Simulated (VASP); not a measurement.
CaMg:

```xyz
4
Lattice="0.0000 -3.9815 3.9815 -3.9815 0.0000 3.9815 -3.9815 -3.9815 0.0000" Properties=species:S:1:pos:R:3 pbc="T T T"
Ca   -5.9723   -5.9723    5.9723
Ca    0.0000    0.0000    0.0000
Mg   -3.9815   -3.9815    3.9815
Mg   -1.9908   -1.9908    1.9908
```

The cell comes from a database or a generator and needn't be the stable form of this composition.

The cell isn't the ideal one: 2 of 4 Mg sites taken by Ca, cell and atoms relaxed.

| Property | Result |
| --- | --- |
| Program | VASP 6.6.1 |
| Task | relaxation of cell and atoms |
| Functional | PBE |
| Potentials or basis | VASP PAW PBE potentials, release 64 (Ca_sv, Mg) |
| Cutoff | 600 eV |
| k mesh | 10 × 10 × 10 |
| Occupations | gaussian, width 0.1 eV |
| Spin | no spin polarisation |

At the start: pressure -1.1 GPa; volume 31.56 Å³/atom.

Problem. How do energy, volume and symmetry change on relaxing?

Solution. Over 3 steps the energy falls by 5.8 meV/atom and the volume is 29.98 Å³/atom (-5.0 %); space group Fd-3m (No. 227, to 0.05 Å).

Step by step:
| step | energy change (eV) | largest force (eV/Å) | pressure (GPa) | volume (Å³) |
| --- | --- | --- | --- | --- |
| 1 | 0.0000 | 0.0000 | -1.14 | 126.23 |
| 2 | -0.0201 | 0.0000 | -0.43 | 122.16 |
| 3 | -0.0231 | 0.0000 | 0.02 | 119.93 |

Final structure:
```
CELL_PARAMETERS angstrom
0.00000 -3.91414 3.91414
-3.91414 0.00000 3.91414
-3.91414 -3.91414 0.00000
ATOMIC_POSITIONS crystal
Ca 0.75000 0.75000 0.75000
Ca 0.00000 0.00000 0.00000
Mg 0.50000 0.50000 0.50000
Mg 0.25000 0.25000 0.25000
```

Run time: the PBE cell relaxation behind this (4 atoms in its input) took 17 min (wall time) on one MPI rank of AMD EPYC 7R43 (Zen 3). Launch command: `mpirun -np 1 vasp_std > vasp.out`. The host was shared, so the time is rough.
